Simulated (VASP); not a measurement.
# CaAg2Ge2 (I4/mmm) in VASP: single point with PBEsol

Aim: the single point of CaAg2Ge2 with PBEsol.

Program: VASP 6.6.1. These are calculated values, not measurements. Logs are shortened: lines on timing, memory, paths and dates and some standing lists are left out, and cuts for length are marked.

## 1. The cell of the first run

It takes space group I4/mmm (No. 139, tetragonal). Conventional cell: a = 4.292 Å, b = 4.292 Å, c = 10.605 Å, α = 90.00°, β = 90.00°, γ = 90.00°. Within 4.3 Å of Ca (site symmetry 4/mmm) lie 10 Ge at 3.26 to 4.11 Å and 8 Ag at 3.41 Å and 4 Ca at 4.29 Å. Ag (site symmetry -4m2) has 4 Ge at 2.60 Å and 4 Ag at 3.04 Å and 4 Ca at 3.41 Å within 3.5 Å. Within 3.1 Å of Ge (site symmetry 4mm) lie 1 Ge at 2.38 Å and 4 Ag at 2.60 Å.

## 2. Single point, PBEsol (strain along c alone, the other axes held: -1.5 %, then relaxed in part)

Contents of INCAR:

```
SYSTEM = CaAg2Ge2
  PREC = Accurate
  ENCUT = 520
  EDIFF = 1E-6
  ISMEAR = 0
  SIGMA = 0.1
  LREAL = .False.
  LASPH = .True.
  NELM = 100
  ALGO = Fast
  ISIF = 2
  LWAVE = .False.
  LCHARG = .True.
  GGA = PS
  LELF = .True.
  LVHAR = .True.
  NBANDS = 71
```

Contents of KPOINTS:

```
Automatic mesh
0
Gamma
  8 8 4
  0 0 0
```

Contents of POSCAR:

```
CaAg2Ge2
1.0
    4.2922762791      0.0000000000      0.0000000000
    0.0000000000      4.2922762791      0.0000000000
    0.0000000000      0.0000000000     10.6051458568
Ca Ag Ge
2 4 4
Direct
    0.0000000000      0.0000000000      0.0000000000
    0.5000000000      0.5000000000      0.5000000000
    0.0000000000      0.5000000000      0.2500000000
    0.5000000000      0.0000000000      0.2500000000
    0.5000000000      0.0000000000      0.7500000000
    0.0000000000      0.5000000000      0.7500000000
    0.0000000000      0.0000000000      0.3878223476
    0.5000000000      0.5000000000      0.1121776524
    0.5000000000      0.5000000000      0.8878223476
    0.0000000000      0.0000000000      0.6121776524
```

Potentials or basis: VASP PAW PBE potentials, release 64 (Ca_sv, Ag, Ge_d).

Launch:

```bash
cat potpaw_PBE.64/Ca_sv/POTCAR potpaw_PBE.64/Ag/POTCAR potpaw_PBE.64/Ge_d/POTCAR > POTCAR
mpirun -np 1 vasp_std > vasp.out
```

OUTCAR:

```text
SYSTEM = CaAg2Ge2
   PREC = Accurate
   ENCUT = 520
   EDIFF = 1E-6
   ISMEAR = 0
   LREAL = .False.
   LASPH = .True.
   NELM = 100
   ISIF = 2
   GGA = PS

 ion  position               nearest neighbor table
   1  0.000  0.000  0.000-
   2  0.500  0.500  0.500-
   3  0.000  0.500  0.250-   7 2.60   8 2.60   7 2.60   8 2.60   4 3.04   4 3.04   4 3.04   4 3.04

   4  0.500  0.000  0.250-   7 2.60   8 2.60   8 2.60   7 2.60   3 3.04   3 3.04   3 3.04   3 3.04

   5  0.500  0.000  0.750-   9 2.60  10 2.60   9 2.60  10 2.60   6 3.04   6 3.04   6 3.04   6 3.04

   6  0.000  0.500  0.750-   9 2.60  10 2.60  10 2.60   9 2.60   5 3.04   5 3.04   5 3.04   5 3.04

   7  0.000  0.000  0.388-  10 2.38   4 2.60   3 2.60   3 2.60   4 2.60
   8  0.500  0.500  0.112-   9 2.38   4 2.60   3 2.60   4 2.60   3 2.60
   9  0.500  0.500  0.888-   8 2.38   6 2.60   5 2.60   5 2.60   6 2.60
  10  0.000  0.000  0.612-   7 2.38   6 2.60   5 2.60   6 2.60   5 2.60

  LATTYP: Found a simple tetragonal cell.
 ALAT       =     4.2922762791
 C/A-ratio  =     2.4707509879

  Lattice vectors:

 A1 = (   4.2922762791,   0.0000000000,   0.0000000000)
 A2 = (   0.0000000000,   4.2922762791,   0.0000000000)
 A3 = (   0.0000000000,   0.0000000000,  10.6051458568)

Analysis of symmetry for initial positions (statically):
=====================================================================
 Subroutine PRICEL returns following result:

  LATTYP: Found a body centered tetragonal cell.
 ALAT       =     4.2922762791
 C/A-ratio  =     2.4707509879

  Lattice vectors:

 A1 = (  -2.1461381396,   2.1461381396,   5.3025729284)
 A2 = (   2.1461381396,  -2.1461381396,   5.3025729284)
 A3 = (   2.1461381396,   2.1461381396,  -5.3025729284)

   2 primitive cells build up your supercell.

 Routine SETGRP: Setting up the symmetry group for a
 simple tetragonal supercell.

 Subroutine GETGRP returns: Found 16 space group operations
 (whereof 16 operations were pure point group operations)
 out of a pool of 16 trial point group operations.

The static configuration has the point symmetry D_4h.

Analysis of symmetry for dynamics (positions and initial velocities):
=====================================================================
 Subroutine PRICEL returns following result:

[... 131 lines left out ...]
   ISIF   =      2    stress and relaxation
   ISYM   =      2    0-nonsym 1-usesym 2-fastsym
   POTIM  = 0.5000    time-step for ionic-motion
   TEBEG  =    0.0;   TEEND  =   0.0 temperature during run
   PSTRESS=    0.0 pullay stress
   NELECT =     120.0000    total number of electrons
   NUPDOWN=      -1.0000    fix difference up-down
   EMIN   =  10.00;   EMAX   =-10.00  energy-range for DOS
   EFERMI =   0.00;   METHOD = LEGACY
   ISMEAR =     0;   SIGMA  =   0.10  broadening in eV -4-tet -1-fermi 0-gaus
   EFERMI_NEDOS =   21; number of points for ismear=-14 and -15
   IALGO  =     68    algorithm
   IMIX   =      4    mixing-type and parameters
     AMIX     =   0.40;   BMIX     =  1.00
     AMIX_MAG =   1.60;   BMIX_MAG =  1.00
  volume/ion in A,a.u.               =      19.54       131.85
  Fermi-wavevector in a.u.,A,eV,Ry     =   1.391568  2.629683 26.347177  1.936463
  Thomas-Fermi vector in A             =   2.515395
   LORBIT       =      0    0 simple, 1 ext, 2 COOP (PROOUT), +10 PAW based schemes
   GGA     = PS    functional components
   LHFCALC =     F    Hartree Fock is set to
   AEXX    =    0.0000 exact exchange contribution
   IVDW    =     0    specifies the selected vdW correction
   LEPSILON=     F    determine dielectric tensor
   LRPA    =     F    only Hartree local field effects (RPA)
 non-spin polarized calculation
 RMM-DIIS sequential band-by-band and
 Gauss-broadening in eV      SIGMA  =   0.10
  energy-cutoff  :      520.00
  volume of cell :      195.39
 maximum number of plane-waves:      5312
 NGX is ok and might be reduce to    32
   NGX = 15   NGY = 15   NGZ = 39

 number of electron     119.9999867 magnetization

 Free energy of the ion-electron system (eV)
  ---------------------------------------------------
  ext. energy  EPLUGINS =         0.00000000
  ---------------------------------------------------
  free energy    TOTEN  =       -40.69783510 eV

  energy without entropy =      -40.67874841  energy(sigma->0) =      -40.68829176

 E-fermi :   6.5129     XC(G=0): -11.1715

 val. band max:        6.5049773944   @ k =   0.3750   0.2500   0.5000
 cond. band min:       6.5350740655   @ k =   0.2500   0.1250   0.5000
 fundamental gap:      0.0300966711
 Fermi energy:         6.5128867299

 k-point     1 :       0.0000    0.0000    0.0000
  band No.  band energies     occupation
      1     -34.3285      2.00000
      2     -34.3285      2.00000
      3     -17.9808      2.00000
      4     -17.9804      2.00000
      5     -17.8761      2.00000
      6     -17.8761      2.00000
[... 1765 lines left out ...]
     70      10.6673      0.00000
     71      10.6886      0.00000

 [... further k-points ...]

------------------------ aborting loop because EDIFF is reached ----------------------------------------

  FORCE on cell =-STRESS in cart. coord.  units (eV):
  Direction    XX          YY          ZZ          XY          YZ          ZX
  --------------------------------------------------------------------------------------
  -------------------------------------------------------------------------------------
  Total        1.1917893      1.1917893      2.3275502      0.0000000      0.0000000      0.0000000
  in kB        9.7727792      9.7727792     19.0861207      0.0000000      0.0000000      0.0000000
  external PRESSURE =      12.8772264 kB  Pullay stress =       0.0000000 kB

 VOLUME and BASIS-vectors are now :
 -----------------------------------------------------------------------------
  energy-cutoff  :      520.00
  volume of cell :      195.39
      direct lattice vectors                 reciprocal lattice vectors
     4.292276279  0.000000000  0.000000000     0.232976615  0.000000000  0.000000000
     0.000000000  4.292276279  0.000000000     0.000000000  0.232976615  0.000000000
     0.000000000  0.000000000 10.605145857     0.000000000  0.000000000  0.094293847

 POSITION                                       TOTAL-FORCE (eV/Angst)
 -----------------------------------------------------------------------------------
      0.00000      0.00000      0.00000         0.000000     -0.000000      0.000000
      2.14614      2.14614      5.30257         0.000000     -0.000000      0.000000
      0.00000      2.14614      2.65129        -0.000000      0.000000      0.000000
      2.14614      0.00000      2.65129         0.000000      0.000000      0.000000
      2.14614      0.00000      7.95386        -0.000000     -0.000000      0.000000
      0.00000      2.14614      7.95386         0.000000     -0.000000     -0.000000
      0.00000      0.00000      4.11291         0.000000      0.000000      0.007861
      2.14614      2.14614      1.18966         0.000000      0.000000     -0.007861
      2.14614      2.14614      9.41549         0.000000      0.000000      0.007861
      0.00000      0.00000      6.49223        -0.000000     -0.000000     -0.007861
 -----------------------------------------------------------------------------------
    total drift:                                0.000000     -0.000000     -0.000000

  FREE ENERGIE OF THE ION-ELECTRON SYSTEM (eV)
  ---------------------------------------------------
  free  energy   TOTEN  =       -40.6978351044 eV

  energy  without entropy=      -40.6787484095  energy(sigma->0) =      -40.68829176
```

OSZICAR:

```text
N       E                     dE             d eps       ncg     rms          rms(c)
DAV:   1     0.166372629084E+04    0.16637E+04   -0.53184E+04  8603   0.372E+03
DAV:   2     0.279733681486E+03   -0.13840E+04   -0.13306E+04  6390   0.119E+03
DAV:   3    -0.138747055216E+02   -0.29361E+03   -0.28487E+03  6616   0.271E+02
[... 43 lines left out ...]
RMM:  47    -0.406978310395E+02   -0.16423E-05   -0.16795E-05  8720   0.142E-02    0.333E-02
RMM:  48    -0.406978322181E+02   -0.11786E-05   -0.14337E-05  8260   0.130E-02    0.327E-02
RMM:  49    -0.406978334279E+02   -0.12098E-05   -0.12026E-05  8115   0.121E-02    0.326E-02
RMM:  50    -0.406978347407E+02   -0.13128E-05   -0.10423E-05  8054   0.114E-02    0.334E-02
RMM:  51    -0.406978351044E+02   -0.36374E-06   -0.88800E-06  7908   0.110E-02
   1 F= -.40697835E+02 E0= -.40688292E+02  d E =-.190867E-01
```

stdout:

```text
POSCAR found type information on POSCAR CaAgGe
 POSCAR found :  3 types and      10 ions
 scaLAPACK will be used
 -----------------------------------------------------------------------------
|                                                                             |
|                                                                             |
|     You enforced a specific xc type in the INCAR file but a different       |
[... 30 lines left out ...]
WARNING in EDDRMM: call to ZHEGV failed, returncode =   8  4     29
WARNING in EDDRMM: call to ZHEGV failed, returncode =   6  3     30
WARNING in EDDRMM: call to ZHEGV failed, returncode =   6  3     63
WARNING in EDDRMM: call to ZHEGV failed, returncode =   6  3     33
WARNING in EDDRMM: call to ZHEGV failed, returncode =   8  4     57
WARNING in EDDRMM: call to ZHEGV failed, returncode =   6  3     29
WARNING in EDDRMM: call to ZHEGV failed, returncode =   6  3     54
```

Wall time 43 min (1 thread of Intel Xeon Platinum 8259CL at 2.50GHz (Skylake/Cascade Lake), shared host); peak memory 0.61 GiB.

What came out:

```yaml
Free_energy: -40.6978 eV
Pressure: 1.3 GPa
Largest_force: 0.008 eV/Å
Band_gap_on_the_k_mesh: zero (bands 60 and 61 overlap by 2.53 eV)
```

Forces on the atoms (eV/Å):
```
Ca   0.000  0.000  0.000
Ca   0.000  0.000  0.000
Ag   0.000  0.000  0.000
Ag   0.000  0.000  0.000
Ag   0.000  0.000  0.000
Ag   0.000  0.000  0.000
Ge   0.000  0.000  0.008
Ge   0.000  0.000 -0.008
Ge   0.000  0.000  0.008
Ge   0.000  0.000 -0.008
```

Levels at points of the mesh, in eV from the Fermi level:
```tsv
k point	band 58	band 59	band 60	band 61	band 62	band 63
(0.00, 0.00, 0.00)	-0.19	0.64	0.64	0.85	0.93	1.68
(0.50, 0.00, 0.00)	-1.30	-0.58	-0.58	1.80	1.80	2.80
(0.50, 0.50, 0.00)	-2.64	-2.08	-2.08	-1.04	-1.04	1.97
(0.00, 0.00, 0.50)	-1.32	0.90	0.90	1.63	1.63	1.63
(0.50, 0.00, 0.50)	-0.60	0.42	0.42	1.45	1.45	2.02
(0.50, 0.50, 0.50)	-2.64	-1.61	-1.61	-1.61	-1.61	1.25
```

Caveat: the cell differs from its parent crystal (strain along c alone, the other axes held: -1.5 %, then relaxed in part); the PAW data sets were made with another functional, which shifts forces and pressure a little.

The gap in the log of VASP goes by the Fermi energy; the results here count the filled bands.